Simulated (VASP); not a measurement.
# LuAs (Fm-3m) in VASP: single point with PBEsol

Aim: the single point of LuAs with PBEsol.

Program: VASP 6.6.1. These are calculated values, not measurements. Logs are shortened: lines on timing, memory, paths and dates and some standing lists are left out, and cuts for length are marked.

## (1) The cell of the first run

The structure is cubic, space group Fm-3m (No. 225). The conventional cell has a = 5.676 Å, b = 5.676 Å, c = 5.676 Å, α = 90.00°, β = 90.00°, γ = 90.00°. Within 3.7 Å of Lu (site symmetry m-3m) lie 6 As at 2.84 Å. Within 3.7 Å of As (site symmetry m-3m) lie 6 Lu at 2.84 Å.

## (2) Single point, PBEsol

INCAR

```
PREC = Accurate
ENCUT = 600
EDIFF = 1E-6
ISMEAR = 1
SIGMA = 0.1
LREAL = F
LASPH = T
NELM = 120
ALGO = Normal
ISIF = 2
LWAVE = F
LCHARG = F
GGA = PS
NBANDS = 22
GGA_COMPAT = F
```

KPOINTS

```
Automatic mesh
0
Gamma
  8 8 8
```

POSCAR

```
LuAs
1.0
    4.0138080000      0.0000000000      0.0000000000
    2.0069040000      3.4760596939      0.0000000000
    2.0069040000      1.1586865646      3.2772605085
Lu As
1 1
Direct
    0.5000000000      0.5000000000      0.5000000000
    0.0000000000      0.0000000000      0.0000000000
```

Potentials or basis: VASP PAW PBE potentials, release 64 (Lu, As).

Run with:

```bash
$ cat potpaw_PBE.64/Lu/POTCAR potpaw_PBE.64/As/POTCAR > POTCAR
$ mpirun -np 1 vasp_std > vasp.out
```

OUTCAR:

```text
PREC = Accurate
   ENCUT = 600
   EDIFF = 1E-6
   ISMEAR = 1
   LREAL = F
   LASPH = T
   NELM = 120
   ISIF = 2
   GGA = PS

 ion  position               nearest neighbor table
   1  0.500  0.500  0.500-   2 2.84   2 2.84   2 2.84   2 2.84   2 2.84   2 2.84
   2  0.000  0.000  0.000-   1 2.84   1 2.84   1 2.84   1 2.84   1 2.84   1 2.84

  LATTYP: Found a face centered cubic cell.
 ALAT       =     5.6763817103

  Lattice vectors:

 A1 = (   4.0138080000,   0.0000000000,   0.0000000000)
 A2 = (   2.0069040000,   3.4760596939,   0.0000000000)
 A3 = (   2.0069040000,   1.1586865646,   3.2772605085)

Analysis of symmetry for initial positions (statically):
=====================================================================
 Subroutine PRICEL returns:
 Original cell was already a primitive cell.

 Routine SETGRP: Setting up the symmetry group for a
 face centered cubic supercell.

 Subroutine GETGRP returns: Found 48 space group operations
 (whereof 48 operations were pure point group operations)
 out of a pool of 48 trial point group operations.

The static configuration has the point symmetry O_h .

Analysis of symmetry for dynamics (positions and initial velocities):
=====================================================================
 Subroutine PRICEL returns:
 Original cell was already a primitive cell.

 Routine SETGRP: Setting up the symmetry group for a
 face centered cubic supercell.

 Subroutine GETGRP returns: Found 48 space group operations
 (whereof 48 operations were pure point group operations)
 out of a pool of 48 trial point group operations.

The dynamic configuration has the point symmetry O_h .

 Subroutine INISYM returns: Found 48 space group operations
 (whereof 48 operations are pure point group operations),
 and found     1 'primitive' translations

----------------------------------------------------------------------------------------

                                     Primitive cell

  volume of cell :      45.7251

  direct lattice vectors                    reciprocal lattice vectors
     4.013808000  0.000000000  0.000000000     0.249139969 -0.143841028 -0.101710966
     2.006904000  3.476059694  0.000000000     0.000000000  0.287682056 -0.101710966
     2.006904000  1.158686565  3.277260508     0.000000000  0.000000000  0.305132899

  length of vectors
     4.013808000  4.013808000  4.013808000     0.305132899  0.305132899  0.305132899

  position of ions in fractional coordinates (direct lattice)
     0.500000000  0.500000000  0.500000000
     0.000000000  0.000000000  0.000000000

  ion indices of the primitive-cell ions
   primitive index   ion index
                 1           1
                 2           2

----------------------------------------------------------------------------------------

 KPOINTS: Automatic mesh

Automatic generation of k-mesh.
 Grid dimensions read from file:
 generate k-points for:    8    8    8

 Generating k-lattice:

  Cartesian coordinates                     Fractional coordinates (reciprocal lattice)
     0.031142496 -0.017980129 -0.012713871     0.125000000  0.000000000  0.000000000
     0.000000000  0.035960257 -0.012713871     0.000000000  0.125000000  0.000000000
     0.000000000  0.000000000  0.038141612     0.000000000  0.000000000  0.125000000

  Length of vectors
     0.038141612  0.038141612  0.038141612

  Shift w.r.t. Gamma in fractional coordinates (k-lattice)
     0.000000000  0.000000000  0.000000000

 Subroutine IBZKPT returns following result:
 ===========================================

 Found     29 irreducible k-points:

 Following reciprocal coordinates:
            Coordinates               Weight
  0.000000  0.000000  0.000000      1.000000
  0.125000 -0.000000 -0.000000      8.000000
  0.250000 -0.000000 -0.000000      8.000000
  0.375000 -0.000000  0.000000      8.000000
  0.500000 -0.000000 -0.000000      4.000000
  0.125000  0.125000  0.000000      6.000000
[... 16 lines left out ...]
  0.500000  0.250000  0.125000     48.000000
 -0.375000  0.250000  0.125000     24.000000
 [... further k-points ...]
   k-points           NKPTS =     29   k-points in BZ     NKDIM =     29   number of bands    NBANDS=     22
   number of dos      NEDOS =    301   number of ions     NIONS =      2
   total plane-waves  NPLWV =  32768
   dimension x,y,z NGX =    32 NGY =   32 NGZ =   32
   dimension x,y,z NGXF=    64 NGYF=   64 NGZF=   64
   ions per type =               1   1
   NGX,Y,Z   is equivalent  to a cutoff of  13.25, 13.25, 13.25 a.u.
   NGXF,Y,Z  is equivalent  to a cutoff of  26.51, 26.51, 26.51 a.u.
 SYSTEM =  unknown system
   PREC   = accura    normal or accurate (medium, high low for compatibility)
   ISTART =      0    job   : 0-new  1-cont  2-samecut
   ICHARG =      2    charge: 1-file 2-atom 10-const
   ISPIN  =      1    spin polarized calculation?
   LNONCOLLINEAR =      F non collinear calculations
   LSORBIT =      F    spin-orbit coupling
   LASPH  =      T    aspherical Exc in radial PAW
   ENCUT  =  600.0 eV  44.10 Ry    6.64 a.u.   8.02  8.02  8.02*2*pi/ulx,y,z
   NELM   =    120;   NELMIN=  2; NELMDL= -5     # of ELM steps
   EDIFF  = 0.1E-05   stopping-criterion for ELM
   LREAL  =      F    real-space projection
[... 7 lines left out ...]
   TEBEG  =    0.0;   TEEND  =   0.0 temperature during run
   PSTRESS=    0.0 pullay stress
   NELECT =      30.0000    total number of electrons
   NUPDOWN=      -1.0000    fix difference up-down
   EMIN   =  10.00;   EMAX   =-10.00  energy-range for DOS
   EFERMI =   0.00;   METHOD = LEGACY
   ISMEAR =     1;   SIGMA  =   0.10  broadening in eV -4-tet -1-fermi 0-gaus
   EFERMI_NEDOS =   21; number of points for ismear=-14 and -15
   IALGO  =     38    algorithm
   IMIX   =      4    mixing-type and parameters
     AMIX     =   0.40;   BMIX     =  1.00
     AMIX_MAG =   1.60;   BMIX_MAG =  1.00
  volume/ion in A,a.u.               =      22.86       154.28
  Fermi-wavevector in a.u.,A,eV,Ry     =   1.422537  2.688206 27.532917  2.023612
  Thomas-Fermi vector in A             =   2.543230
   LORBIT       =      0    0 simple, 1 ext, 2 COOP (PROOUT), +10 PAW based schemes
   GGA     = PS    functional components
   LHFCALC =     F    Hartree Fock is set to
   AEXX    =    0.0000 exact exchange contribution
   IVDW    =     0    specifies the selected vdW correction
   LEPSILON=     F    determine dielectric tensor
   LRPA    =     F    only Hartree local field effects (RPA)
 non-spin polarized calculation
 Methfessel and Paxton  Order N= 1 SIGMA  =   0.10
  energy-cutoff  :      600.00
  volume of cell :       45.73
 maximum number of plane-waves:      1540
   NGX = 17   NGY = 17   NGZ = 17

 number of electron      29.9999998 magnetization

 Free energy of the ion-electron system (eV)
  ---------------------------------------------------
  ext. energy  EPLUGINS =         0.00000000
  ---------------------------------------------------
  free energy    TOTEN  =       -12.97105561 eV

  energy without entropy =      -12.97079900  energy(sigma->0) =      -12.97097007

 E-fermi :   3.4824     XC(G=0): -10.9112

 val. band max:        3.3655214010   @ k =   0.1250  -0.0000  -0.0000
 cond. band min:       3.4880458200   @ k =   0.1250   0.1250   0.0000
 fundamental gap:      0.1225244190
 Fermi energy:         3.4824477617

 k-point     1 :       0.0000    0.0000    0.0000
  band No.  band energies     occupation
      1     -52.4801      2.00000
      2     -23.1142      2.00000
      3     -23.1142      2.00000
      4     -23.1142      2.00000
      5      -7.9952      2.00000
      6      -1.2508      2.00000
[... 14 lines left out ...]
     21       6.8953      0.00000
     22      11.5990      0.00000

 k-point     2 :       0.1250   -0.0000   -0.0000
  band No.  band energies     occupation
      1     -52.4795      2.00000
      2     -23.1349      2.00000
      3     -23.1159      2.00000
      4     -23.1159      2.00000
      5      -7.8009      2.00000
      6      -1.2568      2.00000
[... 14 lines left out ...]
     21       8.1927      0.00000
     22      12.2397      0.00000

 k-point     3 :       0.2500   -0.0000   -0.0000
  band No.  band energies     occupation
      1     -52.4783      2.00000
      2     -23.1842      2.00000
      3     -23.1201      2.00000
      4     -23.1201      2.00000
      5      -7.2733      2.00000
      6      -1.2741      2.00000
[... 14 lines left out ...]
     21       9.9771      0.00000
     22      12.6493      0.00000

 k-point     4 :       0.3750   -0.0000    0.0000
  band No.  band energies     occupation
      1     -52.4770      2.00000
      2     -23.2328      2.00000
      3     -23.1242      2.00000
      4     -23.1242      2.00000
      5      -6.6116      2.00000
      6      -1.3215      2.00000
[... 14 lines left out ...]
     21      10.6175      0.00000
     22      12.7024      0.00000

 k-point     5 :       0.5000   -0.0000   -0.0000
  band No.  band energies     occupation
      1     -52.4765      2.00000
      2     -23.2527      2.00000
      3     -23.1260      2.00000
      4     -23.1260      2.00000
      5      -6.2651      2.00000
      6      -1.5199      2.00000
[... 14 lines left out ...]
     21      10.8536      0.00000
     22      12.5061      0.00000

 k-point     6 :       0.1250    0.1250    0.0000
  band No.  band energies     occupation
      1     -52.4794      2.00000
      2     -23.1326      2.00000
      3     -23.1210      2.00000
      4     -23.1210      2.00000
      5      -7.7460      2.00000
      6      -1.2498      2.00000
[... 14 lines left out ...]
     21       9.2328      0.00000
     22      12.4556      0.00000

 k-point     7 :       0.2500    0.1250    0.0000
  band No.  band energies     occupation
      1     -52.4783      2.00000
      2     -23.1690      2.00000
      3     -23.1275      2.00000
      4     -23.1242      2.00000
      5      -7.3584      2.00000
      6      -1.2589      2.00000
[... 324 lines left out ...]
      6      -1.2368      2.00000
[... 14 lines left out ...]
     21      10.2441      0.00000
     22      13.2520      0.00000

 k-point    21 :       0.5000    0.5000    0.0000
  band No.  band energies     occupation
      1     -52.4752      2.00000
      2     -23.2295      2.00000
      3     -23.1610      2.00000
      4     -23.1610      2.00000
      5      -6.6584      2.00000
      6      -1.2326      2.00000
[... 14 lines left out ...]
     21       9.7427      0.00000
     22      14.5568      0.00000

 k-point    22 :       0.3750    0.2500    0.1250
  band No.  band energies     occupation
      1     -52.4773      2.00000
      2     -23.1929      2.00000
      3     -23.1459      2.00000
      4     -23.1272      2.00000
      5      -6.9755      2.00000
      6      -1.2542      2.00000
[... 14 lines left out ...]
     21      10.9677      0.00000
     22      12.9232      0.00000

 k-point    23 :       0.5000    0.2500    0.1250
  band No.  band energies     occupation
      1     -52.4763      2.00000
      2     -23.2190      2.00000
      3     -23.1581      2.00000
      4     -23.1338      2.00000
      5      -6.5372      2.00000
      6      -1.2504      2.00000
[... 14 lines left out ...]
     21      11.1634      0.00000
     22      12.4209      0.00000

 k-point    24 :      -0.3750    0.2500    0.1250
  band No.  band energies     occupation
      1     -52.4758      2.00000
      2     -23.2305      2.00000
      3     -23.1608      2.00000
      4     -23.1381      2.00000
      5      -6.3326      2.00000
      6      -1.2471      2.00000
[... 14 lines left out ...]
     21      10.5421      0.00000
     22      13.2931      0.00000

 [... further k-points ...]

------------------------ aborting loop because EDIFF is reached ----------------------------------------

  FORCE on cell =-STRESS in cart. coord.  units (eV):
  Direction    XX          YY          ZZ          XY          YZ          ZX
  --------------------------------------------------------------------------------------
  -------------------------------------------------------------------------------------
  Total       -0.6636603     -0.6636603     -0.6636603      0.0000000      0.0000000      0.0000000
  in kB      -23.2542113    -23.2542113    -23.2542113      0.0000000      0.0000000      0.0000000
  external PRESSURE =     -23.2542113 kB  Pullay stress =       0.0000000 kB

 VOLUME and BASIS-vectors are now :
 -----------------------------------------------------------------------------
  energy-cutoff  :      600.00
  volume of cell :       45.73
      direct lattice vectors                 reciprocal lattice vectors
     4.013808000  0.000000000  0.000000000     0.249139969 -0.143841028 -0.101710966
     2.006904000  3.476059694  0.000000000     0.000000000  0.287682056 -0.101710966
     2.006904000  1.158686565  3.277260508     0.000000000  0.000000000  0.305132899

 POSITION                                       TOTAL-FORCE (eV/Angst)
 -----------------------------------------------------------------------------------
      4.01381      2.31737      1.63863         0.000000      0.000000      0.000000
      0.00000      0.00000      0.00000        -0.000000     -0.000000      0.000000
 -----------------------------------------------------------------------------------
    total drift:                               -0.000000      0.000000     -0.000000

  FREE ENERGIE OF THE ION-ELECTRON SYSTEM (eV)
  ---------------------------------------------------
  free  energy   TOTEN  =       -12.9710556072 eV

  energy  without entropy=      -12.9707989993  energy(sigma->0) =      -12.97097007
```

It took 41 s on 1 thread of Intel Xeon 8259CL, shared host; peak memory 0.21 GiB.

Results:

```
Free energy            : -12.9711 eV
Pressure               : -2.3 GPa
Band gap on the k mesh : zero (bands 15 and 16 overlap by 1.22 eV)
```

Levels at points of the mesh, in eV from the Fermi level:
```csv
k point,band 12,band 13,band 14,band 15,band 16,band 17,band 18,band 19
"(0.00, 0.00, 0.00)",-4.65,0.75,0.75,0.75,1.58,1.58,1.58,2.49
"(0.50, 0.00, 0.00)",-4.65,-4.64,-2.01,-2.01,3.80,4.25,4.25,4.28
"(0.50, 0.50, 0.00)",-4.67,-3.20,-0.76,-0.76,-0.47,2.92,3.67,5.15
```

Caveat: the PAW data sets were made with another functional, which shifts forces and pressure a little; spin-orbit coupling is left out, which moves the levels of the heavy elements.
